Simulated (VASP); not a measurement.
# MnO2 in VASP: a series of runs

The runs below take MnO2 through single point, with PBE+U, PBEsol+U.

Everything below comes from runs of VASP 6.6.1. Logs are shortened: lines on timing, memory, paths and dates and some standing lists are left out, and cuts for length are marked.

### 1 Starting point

The cell holds a slab with vacuum, 3 atoms: a = 2.919 Å, b = 2.919 Å, c = 16.900 Å, α = 90.00°, β = 90.00°, γ = 60.00°.

### 2 Single point, PBE+U, collinear spin, typed start

Input file INCAR:

```
  PREC = Accurate
  ENCUT = 520
  EDIFF = 1E-7
  ISMEAR = -1
  SIGMA = 0.05
  LREAL = False
  LASPH = True
  NELM = 150
  ALGO = Normal
  ISIF = 2
  LWAVE = False
  LCHARG = True
  ISPIN = 2
  MAGMOM = 4 0 0
  LORBIT = 11
  LMAXMIX = 4
  LDAU = True
  LDAUTYPE = 2
  LDAUL = 2 -1
  LDAUU = 3.9 0
  LDAUJ = 0 0
  LDAUPRINT = 1
  GGA = PE
  LELF = True
  LVHAR = True
  NBANDS = 24
```

Input file KPOINTS:

```
regular mesh
0
Gamma
  10 10 1
```

Input file POSCAR:

```
MnO2
1.0
    2.9191304450      0.0000000000      0.0000000000
    1.4595652225      2.5280411223      0.0000000000
    0.0000000000      0.0000000000     16.9000000000
Mn O
1 2
Direct
    0.3333333333      0.3333333333      0.5000000000
    0.0000000000      0.0000000000      0.5563435715
    0.6666666667      0.6666666667      0.4436564285
```

Potentials or basis: VASP PAW PBE potentials, release 64 (Mn_pv, O).

Launch:

```
cat potpaw_PBE.64/Mn_pv/POTCAR potpaw_PBE.64/O/POTCAR > POTCAR
mpirun -np 1 vasp_std > vasp.out
```

OUTCAR:

```text
PREC = Accurate
   ENCUT = 520
   EDIFF = 1E-7
   ISMEAR = -1
   LREAL = False
   LASPH = True
   NELM = 150
   ISIF = 2
   ISPIN = 2
   LORBIT = 11
   GGA = PE

 ion  position               nearest neighbor table
   1  0.333  0.333  0.500-   3 1.94   2 1.94   3 1.94   2 1.94   2 1.94   3 1.94
   2  0.000  0.000  0.556-   1 1.94   1 1.94   1 1.94
   3  0.667  0.667  0.444-   1 1.94   1 1.94   1 1.94

  LATTYP: Found a hexagonal cell.
 ALAT       =     2.9191304450
 C/A-ratio  =     5.7893952732

  Lattice vectors:

 A1 = (  -1.4595652225,  -2.5280411223,   0.0000000000)
 A2 = (   2.9191304450,   0.0000000000,   0.0000000000)
 A3 = (   0.0000000000,   0.0000000000,  16.9000000000)

Analysis of symmetry for initial positions (statically):
=====================================================================
 Subroutine PRICEL returns:
 Original cell was already a primitive cell.

 Routine SETGRP: Setting up the symmetry group for a
 hexagonal supercell.

 Subroutine GETGRP returns: Found 12 space group operations
 (whereof  6 operations were pure point group operations)
 out of a pool of 24 trial point group operations.

The static configuration has the point symmetry C_3v.
 The point group associated with its full space group is D_3d.

Analysis of symmetry for dynamics (positions and initial velocities):
=====================================================================
 Subroutine PRICEL returns:
 Original cell was already a primitive cell.

 Routine SETGRP: Setting up the symmetry group for a
 hexagonal supercell.

 Subroutine GETGRP returns: Found 12 space group operations
 (whereof  6 operations were pure point group operations)
 out of a pool of 24 trial point group operations.

The dynamic configuration has the point symmetry C_3v.
 The point group associated with its full space group is D_3d.

Analysis of structural, dynamic, and magnetic symmetry:
=====================================================================
 Subroutine PRICEL returns:
 Original cell was already a primitive cell.

 Routine SETGRP: Setting up the symmetry group for a
 hexagonal supercell.

 Subroutine GETGRP returns: Found 12 space group operations
 (whereof  6 operations were pure point group operations)
 out of a pool of 24 trial point group operations.

The overall configuration has the point symmetry C_3v.
 The point group associated with its full space group is D_3d.

 Subroutine INISYM returns: Found 12 space group operations
 (whereof  6 operations are pure point group operations),
 and found     1 'primitive' translations

----------------------------------------------------------------------------------------

                                     Primitive cell

  volume of cell :     124.7166

  direct lattice vectors                    reciprocal lattice vectors
     2.919130445  0.000000000  0.000000000     0.342567768 -0.197781593  0.000000000
     1.459565222  2.528041122  0.000000000     0.000000000  0.395563186  0.000000000
     0.000000000  0.000000000 16.900000000     0.000000000  0.000000000  0.059171598

  length of vectors
     2.919130445  2.919130445 16.900000000     0.395563186  0.395563186  0.059171598

  position of ions in fractional coordinates (direct lattice)
     0.333333333  0.333333333  0.500000000
     0.000000000  0.000000000  0.556343572
     0.666666667  0.666666667  0.443656428

  ion indices of the primitive-cell ions
   primitive index   ion index
                 1           1
                 2           2
                 3           3
[... 71 lines left out ...]
   PSTRESS=    0.0 pullay stress
   NELECT =      25.0000    total number of electrons
   NUPDOWN=      -1.0000    fix difference up-down
   EMIN   =  10.00;   EMAX   =-10.00  energy-range for DOS
   EFERMI =   0.00;   METHOD = LEGACY
   ISMEAR =    -1;   SIGMA  =   0.05  broadening in eV -4-tet -1-fermi 0-gaus
   EFERMI_NEDOS =   21; number of points for ismear=-14 and -15
   IALGO  =     38    algorithm
   IMIX   =      4    mixing-type and parameters
     AMIX     =   0.40;   BMIX     =  1.00
     AMIX_MAG =   1.60;   BMIX_MAG =  1.00
  volume/ion in A,a.u.               =      41.57       280.54
  Fermi-wavevector in a.u.,A,eV,Ry     =   0.958106  1.810557 12.489691  0.917966
  Thomas-Fermi vector in A             =   2.087183
   LORBIT       =     11    0 simple, 1 ext, 2 COOP (PROOUT), +10 PAW based schemes
 LDA+U is selected, type is set to LDAUTYPE =  2
   angular momentum for each species LDAUL =     2   -1
   U (eV)           for each species LDAUU =   3.9  0.0
   J (eV)           for each species LDAUJ =   0.0  0.0
   GGA     = PE    functional components
   LHFCALC =     F    Hartree Fock is set to
   AEXX    =    0.0000 exact exchange contribution
   IVDW    =     0    specifies the selected vdW correction
   LEPSILON=     F    determine dielectric tensor
   LRPA    =     F    only Hartree local field effects (RPA)
 spin polarized calculation
  energy-cutoff  :      520.00
  volume of cell :      124.72
 maximum number of plane-waves:      3411
 NGX is ok and might be reduce to    24
   NGX = 11   NGY = 11   NGZ = 63

atom =   1  type =  1  l = 2

 onsite density matrix

spin component  1

  0.7899  0.0000 -0.0000  0.1991 -0.0000
  0.0000  0.7333 -0.0000 -0.0000  0.1991
 -0.0000 -0.0000  0.9610 -0.0000 -0.0000
  0.1991 -0.0000 -0.0000  0.7333  0.0000
 -0.0000  0.1991 -0.0000  0.0000  0.7899

spin component  2

  0.1843 -0.0000  0.0000 -0.1169  0.0000
 -0.0000  0.2001  0.0000 -0.0000 -0.1169
  0.0000  0.0000  0.0734  0.0000 -0.0000
 -0.1169 -0.0000  0.0000  0.2001 -0.0000
  0.0000 -0.1169 -0.0000 -0.0000  0.1843

 occupancies and eigenvectors

  o =  0.0734  v =  0.0000  0.0000  0.0000  0.0000  0.0000  0.0000 -0.0000 -1.0000  0.0000 -0.0000      0.0000  0.0000  0.0000  0.0000  0.0000  0.0000  0.0000  0.0000  0.0000  0.0000
  o =  0.0751  v =  0.0000  0.0000  0.0000  0.0000  0.0000  0.0000  0.6828 -0.0000  0.0000  0.7306      0.0000  0.0000  0.0000  0.0000  0.0000  0.0000  0.0000  0.0000  0.0000  0.0000
  o =  0.0751  v =  0.0000  0.0000  0.0000  0.0000  0.0000  0.7306 -0.0000  0.0000  0.6828 -0.0000      0.0000  0.0000  0.0000  0.0000  0.0000  0.0000  0.0000  0.0000  0.0000  0.0000
  o =  0.3094  v =  0.0000  0.0000  0.0000  0.0000  0.0000  0.0000  0.7306  0.0000 -0.0000 -0.6828      0.0000  0.0000  0.0000  0.0000  0.0000  0.0000  0.0000  0.0000  0.0000  0.0000
  o =  0.3094  v =  0.0000  0.0000  0.0000  0.0000  0.0000 -0.6828  0.0000  0.0000  0.7306 -0.0000      0.0000  0.0000  0.0000  0.0000  0.0000  0.0000  0.0000  0.0000  0.0000  0.0000
  o =  0.5605  v = -0.0000  0.7553 -0.0000  0.0000 -0.6554  0.0000  0.0000  0.0000  0.0000  0.0000      0.0000  0.0000  0.0000  0.0000  0.0000  0.0000  0.0000  0.0000  0.0000  0.0000
  o =  0.5605  v =  0.6554  0.0000  0.0000 -0.7553 -0.0000  0.0000  0.0000  0.0000  0.0000  0.0000      0.0000  0.0000  0.0000  0.0000  0.0000  0.0000  0.0000  0.0000  0.0000  0.0000
  o =  0.9610  v = -0.0000 -0.0000 -1.0000 -0.0000 -0.0000  0.0000  0.0000  0.0000  0.0000  0.0000      0.0000  0.0000  0.0000  0.0000  0.0000  0.0000  0.0000  0.0000  0.0000  0.0000
  o =  0.9627  v = -0.0000  0.6554 -0.0000 -0.0000  0.7553  0.0000  0.0000  0.0000  0.0000  0.0000      0.0000  0.0000  0.0000  0.0000  0.0000  0.0000  0.0000  0.0000  0.0000  0.0000
  o =  0.9627  v =  0.7553  0.0000 -0.0000  0.6554  0.0000  0.0000  0.0000  0.0000  0.0000  0.0000      0.0000  0.0000  0.0000  0.0000  0.0000  0.0000  0.0000  0.0000  0.0000  0.0000

 number of electron      25.0000015 magnetization       3.0000036

 Free energy of the ion-electron system (eV)
  ---------------------------------------------------
  ext. energy  EPLUGINS =         0.00000000
  ---------------------------------------------------
  free energy    TOTEN  =       -21.25877897 eV

  energy without entropy =      -21.25877897  energy(sigma->0) =      -21.25877897

 E-fermi :  -4.5302     XC(G=0):  -3.3682

 val. band max:       -5.5548750892   @ k =   0.3000   0.1000   0.0000
 cond. band min:      -3.5372501693   @ k =   0.3000   0.0000   0.0000
 fundamental gap:      2.0176249199
 Fermi energy:        -4.5301727403

 spin component 1

 k-point     1 :       0.0000    0.0000    0.0000
  band No.  band energies     occupation
      1     -55.4947      1.00000
      2     -55.4947      1.00000
      3     -55.4945      1.00000
      4     -23.8175      1.00000
      5     -21.7256      1.00000
      6     -11.2820      1.00000
[... 367 lines left out ...]
     23       9.9337      0.00000
     24      10.5841      0.00000
 Fermi energy:        -4.5301727403

 spin component 2

 k-point     1 :       0.0000    0.0000    0.0000
  band No.  band energies     occupation
      1     -52.0119      1.00000
      2     -52.0119      1.00000
      3     -51.8176      1.00000
      4     -23.8953      1.00000
      5     -21.9265      1.00000
      6      -9.2605      1.00000
[... 367 lines left out ...]
     23      10.3307      0.00000
     24      10.6993      0.00000

------------------------ aborting loop because EDIFF is reached ----------------------------------------

  FORCE on cell =-STRESS in cart. coord.  units (eV):
  Direction    XX          YY          ZZ          XY          YZ          ZX
  --------------------------------------------------------------------------------------
  -------------------------------------------------------------------------------------
  Total        0.0959772      0.0959772      0.1166875      0.0000000      0.0000000     -0.0000000
  in kB        1.2329751      1.2329751      1.4990309      0.0000000      0.0000000     -0.0000000
  external PRESSURE =       1.3216604 kB  Pullay stress =       0.0000000 kB

 VOLUME and BASIS-vectors are now :
 -----------------------------------------------------------------------------
  energy-cutoff  :      520.00
  volume of cell :      124.72
      direct lattice vectors                 reciprocal lattice vectors
     2.919130445  0.000000000  0.000000000     0.342567768 -0.197781593  0.000000000
     1.459565222  2.528041122  0.000000000     0.000000000  0.395563186  0.000000000
     0.000000000  0.000000000 16.900000000     0.000000000  0.000000000  0.059171598

 POSITION                                       TOTAL-FORCE (eV/Angst)
 -----------------------------------------------------------------------------------
      1.45957      0.84268      8.45000        -0.000000      0.000000      0.000000
      0.00000      0.00000      9.40221         0.000000      0.000000      0.089578
      2.91913      1.68536      7.49779        -0.000000      0.000000     -0.089578
 -----------------------------------------------------------------------------------
    total drift:                               -0.000000     -0.000000     -0.000000

  FREE ENERGIE OF THE ION-ELECTRON SYSTEM (eV)
  ---------------------------------------------------
  free  energy   TOTEN  =       -21.2587789670 eV

  energy  without entropy=      -21.2587789666  energy(sigma->0) =      -21.25877897

 total charge

# of ion       s       p       d       tot
------------------------------------------
    1        0.342   6.434   4.819  11.596
    2        1.582   3.403   0.000   4.984
    3        1.582   3.403   0.000   4.984
--------------------------------------------------
tot          3.505  13.240   4.819  21.565

 magnetization (x)

# of ion       s       p       d       tot
------------------------------------------
    1        0.032   0.042   3.162   3.236
    2        0.002  -0.128   0.000  -0.126
    3        0.002  -0.128   0.000  -0.126
--------------------------------------------------
tot          0.036  -0.214   3.162   2.984
```

It took 89 s on 1 thread of Intel Xeon 6975P-C (Granite Rapids), shared host; peak memory 0.32 GiB.

What came out:

```yaml
Free_energy: -21.2588 eV
Largest_force: 0.090 eV/Å
Band_gap_on_the_k_mesh: 2.02 eV, indirect (least direct gap 2.15 eV)
Net_moment: 3.00 μB per cell
Site_moments: Mn +3.24; O -0.13 μB
Valence_electrons_inside_the_program's_atomic_spheres: Mn 11.60; O 4.98
```

Forces in eV/Å, atoms in the order of the input:
```
Mn   0.000  0.000  0.000
O    0.000  0.000  0.090
O    0.000  0.000 -0.090
```

Eigenvalues of the final occupation matrices:
```
    site  spin  trace               eigenvalues
site 1 d     1   4.01  0.56 0.56 0.96 0.96 0.96
site 1 d     2   0.84  0.07 0.08 0.08 0.31 0.31
```

### 3 Single point, PBEsol+U, collinear spin, typed start

Input file INCAR:

```
ALGO     = Normal         # electronic algorithm
EDIFF    = 1E-7           # SCF threshold, eV
ENCUT    = 520            # plane-wave cutoff, eV
GGA      = PS             # functional
ISIF     = 2              # what is computed and relaxed
ISMEAR   = 0              # smearing method
ISPIN    = 2              # spin polarisation
LASPH    = True           # aspherical terms in the spheres
LCHARG   = True           # write CHGCAR
LDAU     = True           # DFT+U
LDAUJ    = 0 0          
LDAUL    = 2 -1           # shell
LDAUPRINT= 1            
LDAUTYPE = 2            
LDAUU    = 3.9 0          # U, eV
LELF     = True           # ELF
LMAXMIX  = 4              # l up to which the mixer works
LORBIT   = 11             # projections on sites
LREAL    = False          # projectors in reciprocal space
LVHAR    = True         
LWAVE    = False          # write WAVECAR
MAGMOM   = 4 0 0          # initial moments
NBANDS   = 24             # bands
NELM     = 150            # most SCF steps
PREC     = Accurate       # precision mode
SIGMA    = 0.02           # smearing width, eV
```

Input file KPOINTS:

```
k-points
0
Gamma
  10 10 1
```

POSCAR is that of step 2.

Potentials or basis: VASP PAW PBE potentials, release 64 (Mn_pv, O).

Launch:

```
cat potpaw_PBE.64/Mn_pv/POTCAR potpaw_PBE.64/O/POTCAR > POTCAR
mpirun -np 1 vasp_std > vasp.out
```

OUTCAR:

```text
EDIFF = 1E-7
   ENCUT = 520
   GGA = PS
   ISIF = 2
   ISMEAR = 0
   ISPIN = 2
   LASPH = True
   LORBIT = 11
   LREAL = False
   NELM = 150
   PREC = Accurate

 ion  position               nearest neighbor table
   1  0.333  0.333  0.500-   3 1.94   2 1.94   3 1.94   2 1.94   2 1.94   3 1.94
   2  0.000  0.000  0.556-   1 1.94   1 1.94   1 1.94
   3  0.667  0.667  0.444-   1 1.94   1 1.94   1 1.94

  LATTYP: Found a hexagonal cell.
 ALAT       =     2.9191304450
 C/A-ratio  =     5.7893952732

  Lattice vectors:

[... 1004 lines left out ...]
 -----------------------------------------------------------------------------
  energy-cutoff  :      520.00
  volume of cell :      124.72
      direct lattice vectors                 reciprocal lattice vectors
     2.919130445  0.000000000  0.000000000     0.342567768 -0.197781593  0.000000000
     1.459565222  2.528041122  0.000000000     0.000000000  0.395563186  0.000000000
     0.000000000  0.000000000 16.900000000     0.000000000  0.000000000  0.059171598

 POSITION                                       TOTAL-FORCE (eV/Angst)
 -----------------------------------------------------------------------------------
      1.45957      0.84268      8.45000         0.000000      0.000000     -0.000000
      0.00000      0.00000      9.40221        -0.000000     -0.000000     -0.307734
      2.91913      1.68536      7.49779         0.000000      0.000000      0.307734
 -----------------------------------------------------------------------------------
    total drift:                               -0.000000     -0.000000     -0.000000

  FREE ENERGIE OF THE ION-ELECTRON SYSTEM (eV)
  ---------------------------------------------------
  free  energy   TOTEN  =       -22.4006625114 eV

  energy  without entropy=      -22.4006625114  energy(sigma->0) =      -22.40066251

 total charge

# of ion       s       p       d       tot
------------------------------------------
    1        0.347   6.443   4.829  11.620
    2        1.577   3.385   0.000   4.962
    3        1.577   3.385   0.000   4.962
--------------------------------------------------
tot          3.501  13.213   4.829  21.543

 magnetization (x)

# of ion       s       p       d       tot
------------------------------------------
    1        0.032   0.043   3.171   3.245
    2        0.002  -0.134   0.000  -0.132
    3        0.002  -0.134   0.000  -0.132
--------------------------------------------------
tot          0.035  -0.226   3.171   2.980
```

OSZICAR:

```text
N       E                     dE             d eps       ncg     rms          rms(c)
DAV:   1     0.195016933905E+03    0.19502E+03   -0.13363E+04  1568   0.884E+02
DAV:   2    -0.939814811974E+01   -0.20442E+03   -0.19196E+03  1576   0.255E+02
DAV:   3    -0.284383182581E+02   -0.19040E+02   -0.18911E+02  1656   0.814E+01
[... 19 lines left out ...]
DAV:  23    -0.224006564628E+02   -0.46799E-05   -0.27404E-07  1296   0.185E-03    0.701E-04
DAV:  24    -0.224006584729E+02   -0.20101E-05   -0.30303E-08  1144   0.784E-04    0.444E-04
DAV:  25    -0.224006621278E+02   -0.36549E-05   -0.61945E-08  1216   0.107E-03    0.364E-04
DAV:  26    -0.224006624147E+02   -0.28693E-06   -0.53824E-09  1088   0.371E-04    0.252E-04
DAV:  27    -0.224006625114E+02   -0.96704E-07   -0.71742E-09  1072   0.483E-04
   1 F= -.22400663E+02 E0= -.22400663E+02  d E =-.374528E-15  mag=     3.0000
```

Run time: 88 s. Hardware: 1 thread of Intel Xeon 6975P-C (Granite Rapids), shared host; peak memory 0.32 GiB.

Results:

* Free energy: -22.4007 eV
* Largest force: 0.308 eV/Å
* Band gap on the k mesh: 1.98 eV, indirect (least direct gap 2.10 eV)
* Net moment: 3.00 μB per cell
* Site moments: Mn +3.25; O -0.13 μB
* Valence electrons inside the program's atomic spheres: Mn 11.62; O 4.96

Forces in eV/Å, atoms in the order of the input:
```
Mn   0.000  0.000  0.000
O    0.000  0.000 -0.308
O    0.000  0.000  0.308
```

Eigenvalues of the final occupation matrices:
```csv
site,spin,trace,eigenvalues
site 1 d,1,4.02,0.57 0.57 0.96 0.96 0.96
site 1 d,2,0.84,0.07 0.08 0.08 0.31 0.31
```

Caveat: the PAW data sets were made with another functional, which shifts forces and pressure a little.
